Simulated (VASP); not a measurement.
# KLuS2 (R-3m) in VASP: notebook, part 2 of 2

VASP 6.6.1. Earlier steps stand in the parts before.

### Step 4. Single point, r2SCAN

This run uses another cell than the first one, of 21.35 Å³/atom.

POSCAR reads:

```
KLuS2
1.0
    1.8875153086      1.0897574715      6.9186875120
   -1.8875153086      1.0897574715      6.9186875120
    0.0000000000     -2.1795149430      6.9186875120
K Lu S
1 1 2
Direct
    0.0000000000      0.0000000000      0.0000000000
    0.5000000000      0.5000000000      0.5000000000
    0.2367514947      0.2367514947      0.2367514947
    0.7632485053      0.7632485053      0.7632485053
```

INCAR.step1 reads:

```
SYSTEM = KLuS2
ALGO = Normal
EDIFF = 1E-4
ENCUT = 520
GGA = PE
ISMEAR = 0
LASPH = .True.
LCHARG = .False.
LREAL = .False.
LWAVE = .True.
NBANDS = 31
NELM = 80
PREC = Accurate
SIGMA = 0.01
```

INCAR.step2 reads:

```
SYSTEM = KLuS2
ALGO = Normal
EDIFF = 1E-6
ENCUT = 520
ISIF = 2
ISMEAR = 0
ISTART = 1
LASPH = .True.
LCHARG = .True.
LELF = .True.
LMIXTAU = .True.
LREAL = .False.
LVHAR = .True.
LWAVE = .False.
METAGGA = R2SCAN
NBANDS = 31
NELM = 80
PREC = Accurate
SIGMA = 0.01
```

KPOINTS reads:

```
k-points
0
Gamma
  8 8 8
  0 0 0
```

Potentials or basis: VASP PAW PBE potentials, release 64 (K_sv, Lu, S).

Started as:

```sh
$ cat potpaw_PBE.64/K_sv/POTCAR potpaw_PBE.64/Lu/POTCAR potpaw_PBE.64/S/POTCAR > POTCAR
$ cp INCAR.step1 INCAR
$ mpirun -np 1 vasp_std > vasp.out
$ cp INCAR.step2 INCAR
$ mpirun -np 1 vasp_std > vasp.out
```

OUTCAR:

```text
SYSTEM = KLuS2
   EDIFF = 1E-6
   ENCUT = 520
   ISIF = 2
   ISMEAR = 0
   ISTART = 1
   LASPH = .True.
   LREAL = .False.
   METAGGA = R2SCAN
   NELM = 80
   PREC = Accurate

 ion  position               nearest neighbor table
   1  0.000  0.000  0.000-   4 2.96   3 2.96   4 2.96   4 2.96   3 2.96   3 2.96
   2  0.500  0.500  0.500-   3 2.62   4 2.62   3 2.62   3 2.62   4 2.62   4 2.62
   3  0.237  0.237  0.237-   2 2.62   2 2.62   2 2.62   1 2.96   1 2.96   1 2.96
   4  0.763  0.763  0.763-   2 2.62   2 2.62   2 2.62   1 2.96   1 2.96   1 2.96

  LATTYP: Found a trigonal (rhomboedric) cell.
 ALAT       =     7.2538625763
 COS(alpha) =     0.8645832727

  Lattice vectors:

 A1 = (   1.8875153086,   1.0897574715,   6.9186875120)
 A2 = (  -1.8875153086,   1.0897574715,   6.9186875120)
 A3 = (   0.0000000000,  -2.1795149430,   6.9186875120)

Analysis of symmetry for initial positions (statically):
=====================================================================
 Subroutine PRICEL returns:
 Original cell was already a primitive cell.

 Routine SETGRP: Setting up the symmetry group for a
 trigonal (rhombohedral) supercell.

 Subroutine GETGRP returns: Found 12 space group operations
 (whereof 12 operations were pure point group operations)
 out of a pool of 12 trial point group operations.

The static configuration has the point symmetry D_3d.

Analysis of symmetry for dynamics (positions and initial velocities):
=====================================================================
 Subroutine PRICEL returns:
 Original cell was already a primitive cell.

 Routine SETGRP: Setting up the symmetry group for a
 trigonal (rhombohedral) supercell.

 Subroutine GETGRP returns: Found 12 space group operations
 (whereof 12 operations were pure point group operations)
 out of a pool of 12 trial point group operations.

The dynamic configuration has the point symmetry D_3d.

 Subroutine INISYM returns: Found 12 space group operations
 (whereof 12 operations are pure point group operations),
 and found     1 'primitive' translations

----------------------------------------------------------------------------------------

                                     Primitive cell

  volume of cell :      85.3877

  direct lattice vectors                    reciprocal lattice vectors
     1.887515309  1.089757472  6.918687512     0.264898514  0.152939228  0.048178695
    -1.887515309  1.089757472  6.918687512    -0.264898514  0.152939228  0.048178695
     0.000000000 -2.179514943  6.918687512     0.000000000 -0.305878456  0.048178695

  length of vectors
     7.253862576  7.253862576  7.253862576     0.309649506  0.309649506  0.309649506

  position of ions in fractional coordinates (direct lattice)
     0.000000000  0.000000000  0.000000000
     0.500000000  0.500000000  0.500000000
     0.236751495  0.236751495  0.236751495
     0.763248505  0.763248505  0.763248505

  ion indices of the primitive-cell ions
   primitive index   ion index
                 1           1
                 2           2
                 3           3
                 4           4
[... 20 lines left out ...]
     0.000000000  0.000000000  0.000000000

 Subroutine IBZKPT returns following result:
 ===========================================

 Found     65 irreducible k-points:

 Following reciprocal coordinates:
            Coordinates               Weight
  0.000000  0.000000  0.000000      1.000000
  0.125000  0.000000  0.000000      6.000000
  0.250000  0.000000  0.000000      6.000000
  0.375000  0.000000  0.000000      6.000000
  0.500000  0.000000  0.000000      3.000000
  0.125000  0.125000  0.000000      6.000000
[... 16 lines left out ...]
  0.250000  0.125000  0.125000      6.000000
  0.375000  0.125000  0.125000      6.000000
 [... further k-points ...]
   k-points           NKPTS =     65   k-points in BZ     NKDIM =     65   number of bands    NBANDS=     31
   number of dos      NEDOS =    301   number of ions     NIONS =      4
   total plane-waves  NPLWV = 157464
   dimension x,y,z NGX =    54 NGY =   54 NGZ =   54
   dimension x,y,z NGXF=   108 NGYF=  108 NGZF=  108
   ions per type =               1   1   2
   NGX,Y,Z   is equivalent  to a cutoff of  12.38, 12.38, 12.38 a.u.
   NGXF,Y,Z  is equivalent  to a cutoff of  24.75, 24.75, 24.75 a.u.
 SYSTEM =  KLuS2
   PREC   = accura    normal or accurate (medium, high low for compatibility)
   ISTART =      1    job   : 0-new  1-cont  2-samecut
   ICHARG =      0    charge: 1-file 2-atom 10-const
   ISPIN  =      1    spin polarized calculation?
   LNONCOLLINEAR =      F non collinear calculations
   LSORBIT =      F    spin-orbit coupling
   LASPH  =      T    aspherical Exc in radial PAW
   ENCUT  =  520.0 eV  38.22 Ry    6.18 a.u.  13.49 13.49 13.49*2*pi/ulx,y,z
   NELM   =     80;   NELMIN=  2; NELMDL=  0     # of ELM steps
   EDIFF  = 0.1E-05   stopping-criterion for ELM
   LREAL  =      F    real-space projection
   EDIFFG = 0.1E-04   stopping-criterion for IOM
   NSW    =      0    number of steps for IOM
   IBRION =     -1    ionic relax: 0-MD 1-quasi-New 2-CG
   NFREE  =      0    steps in history (QN), initial steepest desc. (CG)
   ISIF   =      2    stress and relaxation
   ISYM   =      2    0-nonsym 1-usesym 2-fastsym
   POTIM  = 0.5000    time-step for ionic-motion
   TEBEG  =    0.0;   TEEND  =   0.0 temperature during run
   PSTRESS=    0.0 pullay stress
   NELECT =      46.0000    total number of electrons
   NUPDOWN=      -1.0000    fix difference up-down
   EMIN   =  10.00;   EMAX   =-10.00  energy-range for DOS
   EFERMI =   0.00;   METHOD = LEGACY
   ISMEAR =     0;   SIGMA  =   0.01  broadening in eV -4-tet -1-fermi 0-gaus
   EFERMI_NEDOS =   21; number of points for ismear=-14 and -15
   IALGO  =     38    algorithm
   IMIX   =      4    mixing-type and parameters
     AMIX     =   0.40;   BMIX     =  1.00
     AMIX_MAG =   1.60;   BMIX_MAG =  1.00
  volume/ion in A,a.u.               =      21.35       144.06
  Fermi-wavevector in a.u.,A,eV,Ry     =   1.332076  2.517259 24.142538  1.774426
  Thomas-Fermi vector in A             =   2.461038
   LORBIT       =      0    0 simple, 1 ext, 2 COOP (PROOUT), +10 PAW based schemes
   METAGGA = R2SCAN    functional components
   LHFCALC =     F    Hartree Fock is set to
   AEXX    =    0.0000 exact exchange contribution
   IVDW    =     0    specifies the selected vdW correction
   LEPSILON=     F    determine dielectric tensor
   LRPA    =     F    only Hartree local field effects (RPA)
 non-spin polarized calculation
 Gauss-broadening in eV      SIGMA  =   0.01
  energy-cutoff  :      520.00
  volume of cell :       85.39
 maximum number of plane-waves:      2317
 NGX is ok and might be reduce to    54
   NGX = 27   NGY = 27   NGZ = 27

 number of electron      46.0000007 magnetization

 Free energy of the ion-electron system (eV)
  ---------------------------------------------------
  ext. energy  EPLUGINS =         0.00000000
  ---------------------------------------------------
  free energy    TOTEN  =       -68.25086282 eV

  energy without entropy =      -68.25086282  energy(sigma->0) =      -68.25086282

 E-fermi :   2.5372     XC(G=0): -10.6174

 val. band max:        2.4878111183   @ k =   0.0000   0.0000   0.0000
 cond. band min:       4.7199528667   @ k =   0.5000   0.5000   0.0000
 fundamental gap:      2.2321417484
 Fermi energy:         2.5371501525

 k-point     1 :       0.0000    0.0000    0.0000
  band No.  band energies     occupation
      1     -53.8271      2.00000
      2     -27.5235      2.00000
      3     -23.9596      2.00000
      4     -23.8161      2.00000
      5     -23.8161      2.00000
      6     -10.8957      2.00000
[... 805 lines left out ...]
     30       9.5010      0.00000
     31      10.5040      0.00000

 [... further k-points ...]

------------------------ aborting loop because EDIFF is reached ----------------------------------------

  FORCE on cell =-STRESS in cart. coord.  units (eV):
  Direction    XX          YY          ZZ          XY          YZ          ZX
  --------------------------------------------------------------------------------------
  -------------------------------------------------------------------------------------
  Total        5.5238933      5.5238933      5.4985067      0.0000000      0.0000000      0.0000000
  in kB      103.6479121    103.6479120    103.1715695      0.0000000      0.0000000      0.0000000
  external PRESSURE =     103.4891312 kB  Pullay stress =       0.0000000 kB

 VOLUME and BASIS-vectors are now :
 -----------------------------------------------------------------------------
  energy-cutoff  :      520.00
  volume of cell :       85.39
      direct lattice vectors                 reciprocal lattice vectors
     1.887515309  1.089757472  6.918687512     0.264898514  0.152939228  0.048178695
    -1.887515309  1.089757472  6.918687512    -0.264898514  0.152939228  0.048178695
     0.000000000 -2.179514943  6.918687512     0.000000000 -0.305878456  0.048178695

 POSITION                                       TOTAL-FORCE (eV/Angst)
 -----------------------------------------------------------------------------------
      0.00000      0.00000      0.00000         0.000000      0.000000      0.000000
      0.00000      0.00000     10.37803        -0.000000     -0.000000      0.000000
      0.00000      0.00000      4.91403         0.000000      0.000000      0.037077
      0.00000      0.00000     15.84203         0.000000      0.000000     -0.037077
 -----------------------------------------------------------------------------------
    total drift:                                0.000000     -0.000000      0.000000

  FREE ENERGIE OF THE ION-ELECTRON SYSTEM (eV)
  ---------------------------------------------------
  free  energy   TOTEN  =       -68.2508628196 eV

  energy  without entropy=      -68.2508628196  energy(sigma->0) =      -68.25086282
```

Wall time 23 min (1 thread of Intel Xeon 6975P-C (Granite Rapids), shared host); peak memory 0.53 GiB.

Results:

```yaml
Free_energy: -68.2509 eV
Pressure: 10.3 GPa
Largest_force: 0.037 eV/Å
Band_gap_on_the_k_mesh: 2.23 eV (least direct gap 3.13 eV)
```

Forces on the atoms (eV/Å):
```
K    0.000  0.000  0.000
Lu   0.000  0.000  0.000
S    0.000  0.000  0.037
S    0.000  0.000 -0.037
```

Caveat: the cell stands under pressure; the PAW data sets were made with another functional, which shifts forces and pressure a little; spin-orbit coupling is left out, which moves the levels of the heavy elements.

### Step 5. Single point, r2SCAN

This run uses another cell than the first one, of 22.12 Å³/atom.

POSCAR reads:

```
KLuS2
1.0
    1.9093139144      1.1023429025      7.0058269930
   -1.9093139144      1.1023429025      7.0058269930
    0.0000000000     -2.2046858049      7.0058269930
K Lu S
1 1 2
Direct
    0.0000000000      0.0000000000      0.0000000000
    0.5000000000      0.5000000000      0.5000000000
    0.2359229162      0.2359229162      0.2359229162
    0.7640770838      0.7640770838      0.7640770838
```

INCAR.step1 reads:

```
SYSTEM = KLuS2
PREC = Accurate
ENCUT = 520
ISMEAR = 0
SIGMA = 0.01
LREAL = .False.
LASPH = .True.
NELM = 100
NBANDS = 31
GGA = PE
ALGO = Normal
EDIFF = 1E-4
LWAVE = .True.
LCHARG = .False.
```

INCAR.step2 reads:

```
SYSTEM = KLuS2
PREC = Accurate
ENCUT = 520
EDIFF = 1E-6
ISMEAR = 0
SIGMA = 0.01
LREAL = .False.
LASPH = .True.
NELM = 100
ALGO = Normal
ISIF = 2
LWAVE = .False.
LCHARG = .False.
METAGGA = R2SCAN
LMIXTAU = .True.
NBANDS = 31
ISTART = 1
```

KPOINTS reads:

```
Automatic mesh
0
Gamma
  8 8 8
  0 0 0
```

Started as:

```sh
$ cat potpaw_PBE.64/K_sv/POTCAR potpaw_PBE.64/Lu/POTCAR potpaw_PBE.64/S/POTCAR > POTCAR
$ cp INCAR.step1 INCAR
$ mpirun -np 1 vasp_std > vasp.out
$ cp INCAR.step2 INCAR
$ mpirun -np 1 vasp_std > vasp.out
```

It took 20 min on 1 thread of Intel Xeon 6975P-C (Granite Rapids), shared host; peak memory 0.59 GiB.

The run converged. Its results:

| Property | Result |
| --- | --- |
| Free energy | -68.4224 eV |
| Pressure | 7.3 GPa |
| Largest force | 0.036 eV/Å |
| Band gap on the k mesh | 2.37 eV (least direct gap 3.26 eV) |

Forces in eV/Å, atoms in the order of the input:
```
K    0.000  0.000  0.000
Lu   0.000  0.000  0.000
S    0.000  0.000  0.036
S    0.000  0.000 -0.036
```

Levels at points of the mesh, in eV from the valence-band top:
```
           k point  band 20  band 21  band 22  band 23  band 24  band 25  band 26  band 27
(0.00, 0.00, 0.00)    -1.95    -0.35     0.00     0.00     4.04     4.11     4.11     4.97
(0.50, 0.00, 0.00)    -1.82    -1.75    -1.48    -1.03     2.96     5.18     6.25     6.57
(0.50, 0.50, 0.00)    -2.00    -1.86    -1.02    -0.89     2.37     5.91     6.13     6.45
(0.50, 0.50, 0.50)    -1.87    -1.30    -0.17    -0.17     4.22     4.22     4.37     5.32
```

Caveat: the cell stands under pressure; the PAW data sets were made with another functional, which shifts forces and pressure a little; spin-orbit coupling is left out, which moves the levels of the heavy elements.

### Step 6. Overview

| cell | gap on the mesh (eV) | pressure (GPa) | largest force (eV/Å) |
| --- | --- | --- | --- |
| a = 7.137 Å, angles 30.1°, 4 atoms, atomic positions A | 2.02 | 15.4 | 0.04 |
| a = 7.254 Å, angles 30.2°, 4 atoms, atomic positions B | 2.23 | 10.3 | 0.04 |
| a = 7.345 Å, angles 30.1°, 4 atoms, atomic positions C | 2.37 | 7.3 | 0.04 |

Alike in all rows: task single point; level r2SCAN; potentials or basis VASP PAW PBE potentials, release 64 (K_sv, Lu, S); no spin polarisation; k mesh 8 × 8 × 8; cutoff (eV) 520; smearing gaussian 0.01 eV.

Caveats: the cell stands under pressure; the PAW data sets were made with another functional, which shifts forces and pressure a little; spin-orbit coupling is left out, which moves the levels of the heavy elements.

Total energies depend on the potentials used, so only differences within one code and one set of settings carry meaning.
